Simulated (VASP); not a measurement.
# CoS (P4/nmm) in VASP: single point with PBE

Aim: the single point of CoS with PBE.

Everything below comes from runs of VASP 6.6.1. Logs are shortened: lines on timing, memory, paths and dates and some standing lists are left out, and cuts for length are marked.

## 1. Starting point

Symmetry: P4/nmm, No. 129, tetragonal system. The conventional cell has a = 3.623 Å, b = 3.623 Å, c = 5.013 Å, α = 90.00°, β = 90.00°, γ = 90.00°. Co (site symmetry -4m2) has 4 S at 2.16 Å as nearest neighbours. S (site symmetry 4mm) is surrounded by 4 Co at 2.16 Å.

Measurements of this composition are mostly on another form, of space group No. 194.

## 2. Single point, PBE, collinear spin, typed start

Input file INCAR:

```
PREC = Accurate
ENCUT = 520
EDIFF = 1E-6
ISMEAR = -1
SIGMA = 0.05
LREAL = F
LASPH = T
NELM = 150
ALGO = Normal
ISIF = 2
LWAVE = F
LCHARG = F
ISPIN = 2
MAGMOM = 3.5 3.5 0 0
LORBIT = 11
LMAXMIX = 4
GGA = PE
NBANDS = 27
```

Input file KPOINTS:

```
regular mesh
0
Gamma
  7 7 6
```

Input file POSCAR:

```
CoS
1.0
    3.6233752500      0.0000000000      0.0000000000
    0.0000000000      3.6233752500      0.0000000000
    0.0000000000      0.0000000000      5.0128859400
Co S
2 2
Direct
    0.5000000000      0.5000000000      0.0000000000
    0.0000000000      0.0000000000      0.0000000000
    0.0000000000      0.5000000000      0.2349051000
    0.5000000000      0.0000000000      0.7650949000
```

Potentials or basis: VASP PAW PBE potentials, release 64 (Co, S).

Started as:

```bash
$ cat potpaw_PBE.64/Co/POTCAR potpaw_PBE.64/S/POTCAR > POTCAR
$ mpirun -np 1 vasp_std > vasp.out
```

OUTCAR:

```text
PREC = Accurate
   ENCUT = 520
   EDIFF = 1E-6
   ISMEAR = -1
   LREAL = F
   LASPH = T
   NELM = 150
   ISIF = 2
   ISPIN = 2
   LORBIT = 11
   GGA = PE

 ion  position               nearest neighbor table
   1  0.500  0.500  0.000-   3 2.16   4 2.16   4 2.16   3 2.16   2 2.56   2 2.56   2 2.56   2 2.56

   2  0.000  0.000  0.000-   3 2.16   4 2.16   3 2.16   4 2.16   1 2.56   1 2.56   1 2.56   1 2.56

   3  0.000  0.500  0.235-   1 2.16   2 2.16   2 2.16   1 2.16
   4  0.500  0.000  0.765-   1 2.16   2 2.16   1 2.16   2 2.16

  LATTYP: Found a simple tetragonal cell.
 ALAT       =     3.6233752500
 C/A-ratio  =     1.3834851745

  Lattice vectors:

 A1 = (   3.6233752500,   0.0000000000,   0.0000000000)
 A2 = (   0.0000000000,   3.6233752500,   0.0000000000)
 A3 = (   0.0000000000,   0.0000000000,   5.0128859400)

Analysis of symmetry for initial positions (statically):
=====================================================================
 Subroutine PRICEL returns:
 Original cell was already a primitive cell.

 Routine SETGRP: Setting up the symmetry group for a
 simple tetragonal supercell.

 Subroutine GETGRP returns: Found 16 space group operations
 (whereof  8 operations were pure point group operations)
 out of a pool of 16 trial point group operations.

The static configuration has the point symmetry D_2d.
 The point group associated with its full space group is D_4h.

Analysis of symmetry for dynamics (positions and initial velocities):
=====================================================================
 Subroutine PRICEL returns:
 Original cell was already a primitive cell.

 Routine SETGRP: Setting up the symmetry group for a
 simple tetragonal supercell.

 Subroutine GETGRP returns: Found 16 space group operations
 (whereof  8 operations were pure point group operations)
 out of a pool of 16 trial point group operations.

The dynamic configuration has the point symmetry D_2d.
 The point group associated with its full space group is D_4h.

Analysis of structural, dynamic, and magnetic symmetry:
=====================================================================
 Subroutine PRICEL returns:
 Original cell was already a primitive cell.

 Routine SETGRP: Setting up the symmetry group for a
 simple tetragonal supercell.

 Subroutine GETGRP returns: Found 16 space group operations
 (whereof  8 operations were pure point group operations)
 out of a pool of 16 trial point group operations.
[... 131 lines left out ...]
   GGA     = PE    functional components
   LHFCALC =     F    Hartree Fock is set to
   AEXX    =    0.0000 exact exchange contribution
   IVDW    =     0    specifies the selected vdW correction
   LEPSILON=     F    determine dielectric tensor
   LRPA    =     F    only Hartree local field effects (RPA)
 spin polarized calculation
  energy-cutoff  :      520.00
  volume of cell :       65.81
 maximum number of plane-waves:      1799
 NGX is ok and might be reduce to    28
   NGX = 13   NGY = 13   NGZ = 19

 number of electron      30.0000011 magnetization       0.9484335

 Free energy of the ion-electron system (eV)
  ---------------------------------------------------
  ext. energy  EPLUGINS =         0.00000000
  ---------------------------------------------------
  free energy    TOTEN  =       -24.01587171 eV

  energy without entropy =      -23.99322532  energy(sigma->0) =      -24.00454852

 E-fermi :   6.4835     XC(G=0): -10.3584

 val. band max:        6.4724902283   @ k =   0.4286   0.2857   0.0000
 cond. band min:       6.4894835060   @ k =   0.4286   0.1429   0.3333
 fundamental gap:      0.0169932777
 Fermi energy:         6.4834755671

 spin component 1

 k-point     1 :       0.0000    0.0000    0.0000
  band No.  band energies     occupation
      1      -9.0080      1.00000
      2      -7.3808      1.00000
      3      -0.0835      1.00000
      4       1.1348      1.00000
      5       1.2087      1.00000
      6       1.2087      1.00000
[... 709 lines left out ...]
     26      16.5810      0.00000
     27      19.2084      0.00000

 [... further k-points ...]

 spin component 2

 k-point     1 :       0.0000    0.0000    0.0000
  band No.  band energies     occupation
      1      -8.9797      1.00000
      2      -7.3460      1.00000
      3       0.0070      1.00000
      4       1.2445      1.00000
      5       1.3648      1.00000
      6       1.3648      1.00000
[... 709 lines left out ...]
     26      16.6235      0.00000
     27      19.2752      0.00000

 [... further k-points ...]

------------------------ aborting loop because EDIFF is reached ----------------------------------------

  FORCE on cell =-STRESS in cart. coord.  units (eV):
  Direction    XX          YY          ZZ          XY          YZ          ZX
  --------------------------------------------------------------------------------------
  -------------------------------------------------------------------------------------
  Total        1.1044047      1.1044047      1.3968544      0.0000000      0.0000000      0.0000000
  in kB       26.8858872     26.8858872     34.0053525      0.0000000      0.0000000      0.0000000
  external PRESSURE =      29.2590423 kB  Pullay stress =       0.0000000 kB

 VOLUME and BASIS-vectors are now :
 -----------------------------------------------------------------------------
  energy-cutoff  :      520.00
  volume of cell :       65.81
      direct lattice vectors                 reciprocal lattice vectors
     3.623375250  0.000000000  0.000000000     0.275985768  0.000000000  0.000000000
     0.000000000  3.623375250  0.000000000     0.000000000  0.275985768  0.000000000
     0.000000000  0.000000000  5.012885940     0.000000000  0.000000000  0.199485887

 POSITION                                       TOTAL-FORCE (eV/Angst)
 -----------------------------------------------------------------------------------
      1.81169      1.81169      0.00000         0.000000     -0.000000      0.000000
      0.00000      0.00000      0.00000        -0.000000      0.000000      0.000000
      0.00000      1.81169      1.17755        -0.000000     -0.000000      0.400399
      1.81169      0.00000      3.83533         0.000000      0.000000     -0.400399
 -----------------------------------------------------------------------------------
    total drift:                                0.000000      0.000000     -0.000000

  FREE ENERGIE OF THE ION-ELECTRON SYSTEM (eV)
  ---------------------------------------------------
  free  energy   TOTEN  =       -24.0158717103 eV

  energy  without entropy=      -23.9932253224  energy(sigma->0) =      -24.00454852

 total charge

# of ion       s       p       d       tot
------------------------------------------
    1        0.454   0.599   7.501   8.553
    2        0.454   0.599   7.501   8.553
    3        1.348   2.327   0.000   3.675
    4        1.348   2.327   0.000   3.675
--------------------------------------------------
tot          3.603   5.851  15.002  24.456

 magnetization (x)

# of ion       s       p       d       tot
------------------------------------------
    1        0.005   0.001   0.439   0.445
    2        0.005   0.001   0.439   0.445
    3        0.001   0.023   0.000   0.024
    4        0.001   0.023   0.000   0.024
--------------------------------------------------
tot          0.011   0.049   0.878   0.938
```

OSZICAR:

```text
N       E                     dE             d eps       ncg     rms          rms(c)
DAV:   1     0.222634270398E+03    0.22263E+03   -0.12792E+04  4328   0.115E+03
DAV:   2    -0.319514806257E+01   -0.22583E+03   -0.20782E+03  4417   0.274E+02
DAV:   3    -0.245423385676E+02   -0.21347E+02   -0.20600E+02  5213   0.962E+01
DAV:   4    -0.252107181449E+02   -0.66838E+00   -0.66530E+00  5208   0.172E+01
DAV:   5    -0.252356325300E+02   -0.24914E-01   -0.24906E-01  6257   0.327E+00    0.248E+01
DAV:   6    -0.293222796782E+02   -0.40866E+01   -0.27800E+01  5497   0.928E+01    0.280E+01
DAV:   7    -0.236165455874E+02    0.57057E+01   -0.13535E+01  5309   0.752E+01    0.884E+00
DAV:   8    -0.240019413715E+02   -0.38540E+00   -0.10824E+00  5767   0.816E+00    0.345E+00
DAV:   9    -0.240128792490E+02   -0.10938E-01   -0.97263E-02  5818   0.216E+00    0.145E+00
DAV:  10    -0.240149994581E+02   -0.21202E-02   -0.89852E-03  5513   0.870E-01    0.697E-01
DAV:  11    -0.240155690293E+02   -0.56957E-03   -0.29195E-03  6338   0.572E-01    0.261E-01
DAV:  12    -0.240157994255E+02   -0.23040E-03   -0.78097E-04  5217   0.158E-01    0.991E-02
DAV:  13    -0.240158333510E+02   -0.33925E-04   -0.48767E-05  5091   0.557E-02    0.496E-02
DAV:  14    -0.240158573460E+02   -0.23995E-04   -0.14167E-05  4639   0.293E-02    0.313E-02
DAV:  15    -0.240158708300E+02   -0.13484E-04   -0.19762E-05  4638   0.286E-02    0.858E-03
DAV:  16    -0.240158717103E+02   -0.88032E-06   -0.14561E-06  4319   0.119E-02
   1 F= -.24015872E+02 E0= -.24004549E+02  d E =-.226464E-01  mag=     0.9485
```

stdout:

```text
POSCAR found type information on POSCAR CoS
 POSCAR found :  2 types and       4 ions
 scaLAPACK will be used
 LDA part: xc-table for (Slater+PW92), standard interpolation
 POSCAR, INCAR and KPOINTS ok, starting setup
 FFT: planning ... GRIDC
 FFT: planning ... GRID_SOFT
 FFT: planning ... GRID
 WAVECAR not read
 entering main loop
```

Wall time 2.3 min (1 thread of Intel Xeon Platinum 8488C (Sapphire Rapids), shared host); peak memory 0.25 GiB.

What came out:

| Property | Result |
| --- | --- |
| Free energy | -24.0159 eV |
| Pressure | 2.9 GPa |
| Largest force | 0.400 eV/Å |
| Band gap on the k mesh | none (metal or under the smearing width) |
| Net moment | 0.95 μB per cell |
| Site moments | Co +0.45; S +0.02 μB |
| Valence electrons inside the program's atomic spheres | Co 8.55; S 3.67 |

Forces in eV/Å, atoms in the order of the input:
```
Co   0.000  0.000  0.000
Co   0.000  0.000  0.000
S    0.000  0.000  0.400
S    0.000  0.000 -0.400
```
